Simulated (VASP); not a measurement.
# CrBr2: magnetic orders, part 3 of 3

Wanted: the lowest of several collinear orders of CrBr2. The start is a computed cell from the Materials Project.

VASP 6.6.1, plane waves and PAW; the level of theory is named at each step.

Still holding for the runs below: The magnetic state follows from one typed start and may not be the lowest.

So far, largest spin moment in the PAW sphere (μB): step 2 (magnetic order, 3 atoms, start order ferro, PBE, DFT+U, from parallel moments) 3.80; step 3 (magnetic order, 6 atoms, start order antiferro q=(1/2,1/2,0)) 3.80; step 4 (magnetic order, 6 atoms, start order antiferro q=(0,1/2,0)) 3.79.

**5. Spin-orbit coupling**

This step: PBE, DFT+U (Cr d 3.5 eV), spin-orbit coupling, spin-polarised from an antiferromagnetic start; plane waves and PAW (Cr_pv, Br) (VASP 6.6.1).

SAXIS turns the moments; symmetry is off, so that every direction uses the same k-points.

Contents of INCAR:

```
SYSTEM = CrBr2
PREC = Accurate
ENCUT = 350
EDIFF = 1E-07
NELM = 150
ISMEAR = -1
SIGMA = 0.05
LREAL = .FALSE.
ALGO = Normal
GGA = PE
LNONCOLLINEAR = .TRUE.
MAGMOM = 0 0 3.797 0 0 -3.797 0 0 0.059 0 0 -0.059 0 0 0.059 0 0 -0.059
NBANDS = 64
GGA_COMPAT = .FALSE.
LASPH = .TRUE.
LSORBIT = .TRUE.
LORBMOM = .TRUE.
ISYM = -1
LDAU = .TRUE.
LDAUTYPE = 2
LDAUL = 2 -1
LDAUU = 3.5 0
LDAUJ = 0 0
LDAUPRINT = 1
LMAXMIX = 4
LORBIT = 11
LWAVE = .FALSE.
LCHARG = .FALSE.
KPAR = 4
AMIX = 0.2
BMIX = 1E-04
AMIX_MAG = 0.8
BMIX_MAG = 1E-04
SAXIS = -0.1117 0 0.9937
ISIF = 0
```

Contents of POSCAR:

```
CrBr2
1.0
    7.4893380000     -3.6621100000      0.0000000000
    7.4893380000      0.0000000000      0.0000000000
   -0.7268470000      0.0000000000      6.4659460000
Cr Br
2 4
Direct
    0.0000000000      0.0000000000      0.0000000000
    0.5000000000      0.0000000000      0.0000000000
    0.0000000000      0.6457740000      0.2332280000
    0.5000000000      0.6457740000      0.2332280000
    0.0000000000      0.3542260000      0.7667720000
    0.5000000000      0.3542260000      0.7667720000
```

Contents of KPOINTS:

```
Automatic mesh
0
Gamma
4 8 4
0 0 0
```

Potentials, in the order of the species: Cr_pv and Br (PBE family, release 64).

Launch:

```bash
mpirun -np 4 vasp_ncl
```

The log of the run:

```text
[... set-up lines as in an earlier step ...]
 entering main loop
       N       E                     dE             d eps       ncg     rms          rms(c)
DAV:   1     0.422113478404E+03    0.42211E+03   -0.21282E+04 19984   0.109E+03
DAV:   2     0.217264455299E+02   -0.40039E+03   -0.38582E+03 20008   0.319E+02
DAV:   3    -0.230758411208E+02   -0.44802E+02   -0.44282E+02 20416   0.104E+02
DAV:   4    -0.244275051446E+02   -0.13517E+01   -0.13474E+01 19496   0.184E+01
DAV:   5    -0.244620428812E+02   -0.34538E-01   -0.34525E-01 23056   0.298E+00    0.123E+01
DAV:   6    -0.266209248237E+02   -0.21589E+01   -0.59346E+00 20504   0.155E+01    0.898E+00
DAV:   7    -0.269267100945E+02   -0.30579E+00   -0.11470E+00 20232   0.630E+00    0.673E+00
DAV:   8    -0.269997568005E+02   -0.73047E-01   -0.26366E-01 19416   0.388E+00    0.383E+00
DAV:   9    -0.270423420854E+02   -0.42585E-01   -0.87423E-02 20216   0.261E+00    0.195E+00
DAV:  10    -0.270693784550E+02   -0.27036E-01   -0.53338E-02 19824   0.169E+00    0.860E-01
DAV:  11    -0.270687329960E+02    0.64546E-03   -0.27790E-02 18904   0.936E-01    0.651E-01
DAV:  12    -0.270684174071E+02    0.31559E-03   -0.26551E-02 17688   0.854E-01    0.337E-01
DAV:  13    -0.270684962526E+02   -0.78845E-04   -0.13822E-02 17376   0.651E-01    0.184E-01
DAV:  14    -0.270687910291E+02   -0.29478E-03   -0.16052E-02 17464   0.662E-01    0.156E-01
DAV:  15    -0.270682532171E+02    0.53781E-03   -0.89951E-03 17240   0.499E-01    0.842E-02
DAV:  16    -0.270686362186E+02   -0.38300E-03   -0.11674E-02 16952   0.586E-01    0.984E-02
DAV:  17    -0.270682646318E+02    0.37159E-03   -0.50736E-03 17120   0.385E-01    0.717E-02
DAV:  18    -0.270681131735E+02    0.15146E-03   -0.21898E-03 17400   0.261E-01    0.470E-02
DAV:  19    -0.270680681995E+02    0.44974E-04   -0.85088E-04 18576   0.164E-01    0.319E-02
DAV:  20    -0.270680855374E+02   -0.17338E-04   -0.93416E-04 17120   0.172E-01    0.345E-02
DAV:  21    -0.270680675056E+02    0.18032E-04   -0.75885E-04 17016   0.165E-01    0.230E-02
DAV:  22    -0.270680638503E+02    0.36553E-05   -0.61783E-04 16720   0.141E-01    0.209E-02
DAV:  23    -0.270680566371E+02    0.72132E-05   -0.39304E-04 17872   0.118E-01    0.215E-02
DAV:  24    -0.270680623436E+02   -0.57066E-05   -0.43210E-04 16728   0.117E-01    0.201E-02
DAV:  25    -0.270680567798E+02    0.55638E-05   -0.27373E-04 18816   0.104E-01    0.134E-02
DAV:  26    -0.270680454894E+02    0.11290E-04   -0.27270E-04 16856   0.980E-02    0.116E-02
DAV:  27    -0.270680459334E+02   -0.44403E-06   -0.13800E-04 18768   0.716E-02    0.102E-02
DAV:  28    -0.270680441417E+02    0.17917E-05   -0.13966E-04 16696   0.740E-02    0.908E-03
DAV:  29    -0.270680421425E+02    0.19993E-05   -0.51133E-05 15704   0.440E-02    0.777E-03
DAV:  30    -0.270680400646E+02    0.20779E-05   -0.44610E-05 15616   0.416E-02    0.532E-03
DAV:  31    -0.270680397897E+02    0.27485E-06   -0.19794E-05 15704   0.286E-02    0.333E-03
DAV:  32    -0.270680393052E+02    0.48455E-06   -0.87476E-06 15768   0.186E-02    0.241E-03
DAV:  33    -0.270680392166E+02    0.88547E-07   -0.26168E-06 16488   0.104E-02    0.172E-03
DAV:  34    -0.270680391572E+02    0.59468E-07   -0.21198E-06 16256   0.906E-03    0.144E-03
DAV:  35    -0.270680391821E+02   -0.24926E-07   -0.12997E-06 16112   0.715E-03    0.193E-03
DAV:  36    -0.270680391970E+02   -0.14881E-07   -0.12521E-06 15720   0.686E-03    0.163E-03
DAV:  37    -0.270680391539E+02    0.43123E-07   -0.14782E-06 15960   0.740E-03    0.140E-03
DAV:  38    -0.270680391760E+02   -0.22148E-07   -0.85363E-07 15624   0.578E-03
   1 F= -.27068039E+02 E0= -.27068039E+02  d E =-.408445E-10  mag=    -0.0002     0.0002     0.0000
```

Run time: 28 min. Hardware: 4 MPI ranks of Intel Xeon 6975P-C (Granite Rapids), shared host; peak memory 6.2 GiB.

OUTCAR, selected parts (step 5):

```text
   k-points           NKPTS =    128   k-points in BZ     NKDIM =    128   number of bands    NBANDS=     64

   NELECT =      52.0000    total number of electrons

atom =   1  type =  1  l = 2

 onsite density matrix

spin component  1

  0.7302 -0.3028 -0.0000  0.0000  0.0000     -0.0000  0.0000  0.0007  0.0008  0.0021
 -0.3028  0.4274  0.0000  0.0000  0.0000     -0.0000 -0.0000  0.0013  0.0015  0.0028
 -0.0000  0.0000  0.9206  0.0018  0.0002     -0.0007 -0.0013 -0.0000 -0.0000 -0.0000
  0.0000  0.0000  0.0018  0.9183  0.0006     -0.0008 -0.0015  0.0000 -0.0000 -0.0000
  0.0000  0.0000  0.0002  0.0006  0.9201     -0.0021 -0.0028  0.0000  0.0000 -0.0000

spin component  2

  0.0001 -0.0028 -0.0000 -0.0000 -0.0000     -0.0000  0.0000 -0.0012  0.0041 -0.0016
  0.0023  0.0003 -0.0000  0.0000 -0.0000      0.0000 -0.0000  0.0053 -0.0011  0.0034
 -0.0000  0.0000 -0.0004  0.0080  0.0002      0.0021 -0.0051 -0.0000 -0.0000 -0.0000
  0.0000  0.0000 -0.0073 -0.0001  0.0043     -0.0028  0.0008 -0.0000 -0.0000 -0.0000
 -0.0000  0.0000 -0.0015 -0.0035  0.0014      0.0019 -0.0027 -0.0000 -0.0000 -0.0000

spin component  3

  0.0001  0.0023 -0.0000  0.0000 -0.0000      0.0000 -0.0000 -0.0021  0.0028 -0.0019
 -0.0028  0.0003  0.0000  0.0000  0.0000     -0.0000  0.0000  0.0051 -0.0008  0.0027
 -0.0000 -0.0000 -0.0004 -0.0073 -0.0015      0.0012 -0.0053  0.0000  0.0000  0.0000
 -0.0000  0.0000  0.0080 -0.0001 -0.0035     -0.0041  0.0011  0.0000  0.0000  0.0000
 -0.0000 -0.0000  0.0002  0.0043  0.0014      0.0016 -0.0034  0.0000  0.0000  0.0000

spin component  4

  0.0427  0.0484  0.0000  0.0000  0.0000      0.0000 -0.0000  0.0002 -0.0003 -0.0009
  0.0484  0.0918  0.0000  0.0000  0.0000      0.0000  0.0000 -0.0002 -0.0014 -0.0011
  0.0000  0.0000  0.0143  0.0025  0.0017     -0.0002  0.0002  0.0000  0.0000  0.0000
  0.0000  0.0000  0.0025  0.0240 -0.0084      0.0003  0.0014 -0.0000  0.0000  0.0000
  0.0000  0.0000  0.0017 -0.0084  0.0235      0.0009  0.0011 -0.0000 -0.0000  0.0000

 occupancies and eigenvectors

  o =  0.0117  v =  0.0004  0.0078  0.0000  0.0000 -0.0000  0.0207  0.0002 -0.0031  0.0019  0.0018      0.0000 -0.0000  0.0041  0.0084 -0.0027  0.0002 -0.0002 -0.7654  0.4651  0.4441
  o =  0.0128  v =  0.0064  0.0114  0.0000 -0.0000  0.0000  0.8484 -0.5228  0.0003 -0.0002 -0.0001      0.0000 -0.0000  0.0036 -0.0043  0.0038 -0.0011  0.0007 -0.0365 -0.0640 -0.0353
  o =  0.0178  v = -0.0041 -0.0132 -0.0000 -0.0000 -0.0000  0.0728 -0.0276  0.0001  0.0001  0.0001      0.0000 -0.0000  0.0056 -0.0038 -0.0032 -0.0002  0.0000  0.6412  0.5096  0.5682
  o =  0.0322  v =  0.0030 -0.0035 -0.0000  0.0000 -0.0000 -0.0197  0.0121 -0.0000 -0.0001  0.0001      0.0000  0.0000 -0.0049  0.0031  0.0023 -0.0001  0.0000 -0.0373 -0.7209  0.6917
  o =  0.1215  v = -0.0024  0.0019  0.0000  0.0000  0.0000  0.5234  0.8518  0.0000  0.0000  0.0001      0.0000  0.0000 -0.0050 -0.0016 -0.0025  0.0013  0.0022 -0.0010 -0.0126 -0.0132
  o =  0.2403  v =  0.5257  0.8504 -0.0000 -0.0000 -0.0000 -0.0104  0.0061 -0.0000  0.0000  0.0000      0.0000  0.0000 -0.0021 -0.0026 -0.0052  0.0000  0.0000  0.0142  0.0035  0.0060
  o =  0.9172  v = -0.6110  0.3775 -0.0007  0.0011 -0.0003 -0.0048  0.0015  0.0000  0.0000 -0.0000      0.0000 -0.0000  0.2918 -0.6086  0.1689 -0.0000  0.0000 -0.0019 -0.0038  0.0046
  o =  0.9175  v =  0.5838 -0.3616 -0.0005  0.0013 -0.0000 -0.0020  0.0047  0.0000  0.0000 -0.0000      0.0000 -0.0000  0.3634 -0.6290  0.0257 -0.0000  0.0000 -0.0091 -0.0007 -0.0004
  o =  0.9201  v =  0.0971 -0.0550  0.0004  0.0001 -0.0011 -0.0011  0.0023  0.0000 -0.0000 -0.0000      0.0000  0.0000 -0.2865 -0.0050  0.9515 -0.0000  0.0000 -0.0002  0.0072  0.0015
  o =  0.9218  v =  0.0058 -0.0087 -0.0331 -0.0191 -0.0102 -0.0010 -0.0058 -0.0001  0.0002  0.0001      0.0000  0.0002 -0.8363 -0.4832 -0.2555  0.0000  0.0002 -0.0040  0.0056  0.0028

atom =   2  type =  1  l = 2

 onsite density matrix

spin component  1

[...]
E-fermi :   2.1056

 k-point     1 :       0.0000    0.0000    0.0000
  band No.  band energies     occupation
    ...
     48       0.0363      1.00000
     49       0.3615      1.00000
     50       0.3615      1.00000
     51       0.7965      1.00000
     52       0.7965      1.00000
     53       3.6372      0.00000
     54       3.6372      0.00000
     55       4.6547      0.00000
     56       4.6547      0.00000
     57       4.7687      0.00000
    ...

 k-point     2 :       0.2500    0.0000    0.0000
  band No.  band energies     occupation
    ...
     48       0.1136      1.00000
     49       0.3484      1.00000
     50       0.3484      1.00000
     51       0.7013      1.00000
     52       0.7013      1.00000
     53       3.3038      0.00000
     54       3.3038      0.00000
     55       5.4973      0.00000
     56       5.4973      0.00000
     57       5.5388      0.00000
    ...

 POSITION                                       TOTAL-FORCE (eV/Angst)
 -----------------------------------------------------------------------------------
      0.00000      0.00000      0.00000        -0.000089     -0.000026     -0.000012
      3.74467     -1.83106      0.00000        -0.000089     -0.000027     -0.000013
      4.66690      0.00000      1.50804         0.148098      0.000136      0.192805
      8.41157     -1.83106      1.50804         0.148100      0.000136      0.192805
      2.09559      0.00000      4.95791        -0.148009     -0.000111     -0.192792
      5.84026     -1.83106      4.95791        -0.148010     -0.000109     -0.192793
 -----------------------------------------------------------------------------------
    total drift:                               -0.000305     -0.000166     -0.000011

  FREE ENERGIE OF THE ION-ELECTRON SYSTEM (eV)
  ---------------------------------------------------
  free  energy   TOTEN  =       -27.0680391760 eV

  energy  without entropy=      -27.0680391760  energy(sigma->0) =      -27.06803918

 orbital moment (x)

 # of ion     p       d       tot
 ----------------------------------------
  1        -0.000   0.008   0.008
  2         0.000  -0.008  -0.008
  3        -0.000  -0.000  -0.000
  4         0.000   0.000   0.000
  5        -0.000  -0.000  -0.000
  6         0.000   0.000   0.000
 ----------------------------------------
           -0.000  -0.000  -0.000

 orbital moment (y)

 # of ion     p       d       tot
 ----------------------------------------
  1         0.000   0.000   0.000
  2        -0.000  -0.000  -0.000
  3         0.000   0.000   0.000
  4        -0.000  -0.000  -0.000
  5        -0.000   0.000  -0.000
  6         0.000  -0.000   0.000
 ----------------------------------------
            0.000  -0.000   0.000

 orbital moment (z)

 # of ion     p       d       tot
 ----------------------------------------
  1        -0.001  -0.005  -0.006
  2         0.001   0.005   0.006
  3         0.002   0.000   0.002
  4        -0.002  -0.000  -0.002
  5         0.002   0.000   0.002
  6        -0.002  -0.000  -0.002
 ----------------------------------------
           -0.000   0.000   0.000

 Spin-Orbit-Coupling matrix elements
 Ion:    1  E_soc:     -0.0220258
 Ion:    2  E_soc:     -0.0220258
 Ion:    3  E_soc:     -0.0520313
 Ion:    4  E_soc:     -0.0520313
 Ion:    5  E_soc:     -0.0520314
 Ion:    6  E_soc:     -0.0520314

 magnetization (x)
# of ion       s       p       d       tot
------------------------------------------
    1        0.000   0.000   0.003   0.003
    2       -0.000  -0.000  -0.003  -0.003
    3       -0.000  -0.000   0.000  -0.000
    4        0.000   0.000  -0.000   0.000
    5       -0.000  -0.000   0.000  -0.000
    6        0.000   0.000  -0.000   0.000
--------------------------------------------------
tot         -0.000   0.000  -0.000  -0.000

 magnetization (y)
# of ion       s       p       d       tot
------------------------------------------
    1        0.000   0.000   0.000   0.000
    2        0.000   0.000   0.000   0.000
    3       -0.000  -0.000  -0.000  -0.000
    4       -0.000  -0.000   0.000  -0.000
    5       -0.000  -0.000   0.000  -0.000
    6        0.000   0.000   0.000   0.000
--------------------------------------------------
tot          0.000  -0.000   0.000   0.000

 magnetization (z)
# of ion       s       p       d       tot
------------------------------------------
    1        0.063   0.026   3.708   3.797
    2       -0.063  -0.026  -3.708  -3.797
    3        0.004   0.061  -0.005   0.060
    4       -0.004  -0.061   0.005  -0.060
    5        0.004   0.061  -0.005   0.060
    6       -0.004  -0.061   0.005  -0.060
--------------------------------------------------
tot         -0.000   0.000   0.000   0.000

[... 4 parts as in an earlier step ...]

[... 8 further parts left out ...]
```

Numbers from this step:

```yaml
electronic_cycles: 38
free_energy_toten: -27.07 eV
fermi_energy: 2.106 eV
gap_on_the_k_mesh: 2.460 eV
least_direct_gap_on_the_k_mesh: 2.487 eV
```

Orbital moment by atom:

| atom | x (μB) | y (μB) | z (μB) | size |
| --- | --- | --- | --- | --- |
| Cr1 | 0.0080 | 0.0000 | -0.0060 | 0.0100 |
| Cr2 | -0.0080 | 0.0000 | 0.0060 | 0.0100 |
| Br3 | 0.0000 | 0.0000 | 0.0020 | 0.0020 |
| Br4 | 0.0000 | 0.0000 | -0.0020 | 0.0020 |
| Br5 | 0.0000 | 0.0000 | 0.0020 | 0.0020 |
| Br6 | 0.0000 | 0.0000 | -0.0020 | 0.0020 |

On-site spin-orbit energy by atom:

| atom | on-site spin-orbit energy (eV) |
| --- | --- |
| Cr1 | -0.0220 |
| Cr2 | -0.0220 |
| Br3 | -0.0520 |
| Br4 | -0.0520 |
| Br5 | -0.0520 |
| Br6 | -0.0520 |

Force by atom:

| atom | x (eV/Å) | y (eV/Å) | z (eV/Å) | size |
| --- | --- | --- | --- | --- |
| Cr1 | 0.000 | 0.000 | 0.000 | 0.000 |
| Cr2 | 0.000 | 0.000 | 0.000 | 0.000 |
| Br3 | 0.148 | 0.000 | 0.193 | 0.243 |
| Br4 | 0.148 | 0.000 | 0.193 | 0.243 |
| Br5 | -0.148 | 0.000 | -0.193 | 0.243 |
| Br6 | -0.148 | 0.000 | -0.193 | 0.243 |

Spin moments are printed in the frame of SAXIS, so no table in Cartesian axes is made from them.

Energy at zero smearing: -27.06804 eV.

**6. Spin-orbit coupling**

INCAR, as its differences from that of step 5:

```diff
@@ -33,3 +33,3 @@
 BMIX_MAG = 1E-04
-SAXIS = -0.1117 0 0.9937
+SAXIS = -0.9937 0 -0.1117
 ISIF = 0
```

POSCAR is that of step 5.

KPOINTS is that of step 5.

Launch:

```bash
mpirun -np 4 vasp_ncl
```

The log of the run:

```text
[... set-up lines as in an earlier step ...]
 entering main loop
       N       E                     dE             d eps       ncg     rms          rms(c)
DAV:   1     0.421790074711E+03    0.42179E+03   -0.21285E+04 20032   0.109E+03
DAV:   2     0.218192569417E+02   -0.39997E+03   -0.38565E+03 20016   0.319E+02
DAV:   3    -0.230633422677E+02   -0.44883E+02   -0.44350E+02 20376   0.104E+02
DAV:   4    -0.244268978210E+02   -0.13636E+01   -0.13591E+01 19472   0.185E+01
[...]
DAV:  19    -0.270682327167E+02    0.37734E-06   -0.10884E-03 17648   0.186E-01    0.356E-02
DAV:  20    -0.270682123874E+02    0.20329E-04   -0.11027E-03 16960   0.190E-01    0.324E-02
DAV:  21    -0.270682073040E+02    0.50835E-05   -0.49393E-04 19016   0.130E-01    0.225E-02
 hard stop encountered!  aborting job ...
 -----------------------------------------------------------------------------
|                                                                             |
|           W    W    AA    RRRRR   N    N  II  N    N   GGGG   !!!           |
|           W    W   A  A   R    R  NN   N  II  NN   N  G    G  !!!           |
|           W    W  A    A  R    R  N N  N  II  N N  N  G       !!!           |
|           W WW W  AAAAAA  RRRRR   N  N N  II  N  N N  G  GGG   !            |
|           WW  WW  A    A  R   R   N   NN  II  N   NN  G    G                |
|           W    W  A    A  R    R  N    N  II  N    N   GGGG   !!!           |
|                                                                             |
|     The electronic self-consistency was not achieved in the given           |
|     number of steps (NELM). The forces and other quantities evaluated       |
|     might not be reliable so examine the results carefully. If you find     |
|     spurious results, we suggest increasing NELM, if you were close to      |
|     convergence or switching to a different ALGO or adjusting the           |
|     density mixing parameters otherwise.                                    |
|                                                                             |
 -----------------------------------------------------------------------------

 soft stop encountered!  aborting job ...
   1 F= -.27068207E+02 E0= -.27068207E+02  d E =-.402004E-10  mag=     0.0000     0.0002     0.0000
 deleting file STOPCAR
```

Elapsed: 16 min, on 4 MPI ranks; peak memory 6.1 GiB.

The run was stopped at its time limit, and its numbers are not used.

**7. Summary**

This step: collinear magnetic orders, PBE, DFT+U (Cr d 3.5 eV); plane waves and PAW (VASP 6.6.1).

This step runs nothing: it gathers the runs above.

Numbers from this step:

| Property | Result |
| --- | --- |
| mean moment in the lowest run | 3.797 μB |

Orders, by row:

| order | signs | energy above the lowest (meV/magnetic atom) | total moment (μB) | mean moment on carriers (μB) | gap on the mesh (eV) | signs at the end, of the atoms given a moment |
| --- | --- | --- | --- | --- | --- | --- |
| ferro | + | 6.1 | 4 | 3.803 | 2.012 | + |
| antiferro q=(1/2,1/2,0) | +- | 0 | 0 | 3.797 | 2.451 | +- |
| antiferro q=(0,1/2,0) | +- | 2.88 | 0 | 3.786 | 2.304 | +- |

**8. Outcome**

| Quantity | Value |
| --- | --- |
| lowest order | antiferro q=(1/2,1/2,0) |
| mean moment in the lowest run | 3.80 μB |

In words: The lowest run started as antiferro q=(1/2,1/2,0) and holds 3.80 μB on average over the atoms that were given a moment; the next state, from antiferro q=(0,1/2,0), lies 2.9 meV a magnetic atom higher. It ends with the signs +- and a net moment of 0.00 μB a cell: opposed moments that cancel. Only these collinear orders were tried, and their comparison leaves spin-orbit coupling out.

[Lines on the potential files, build, host, timing and source positions are cut from VASP's logs without a mark.]

[Logs are printed without paths, hosts, clocks, repeated set-up lines and the standing remarks that a program may print on its own settings, such as how far it seeks lower states.]

[Hosts, paths, dates, database ids (printed as entryN), source tags and the programs' standing remarks are cut or masked in the printed files.]

[Runs that stopped without an error message from VASP are left out.]

[In band tables of VASP the shares of atoms and orbitals are scaled to a sum of 1 inside the atoms' spheres.]
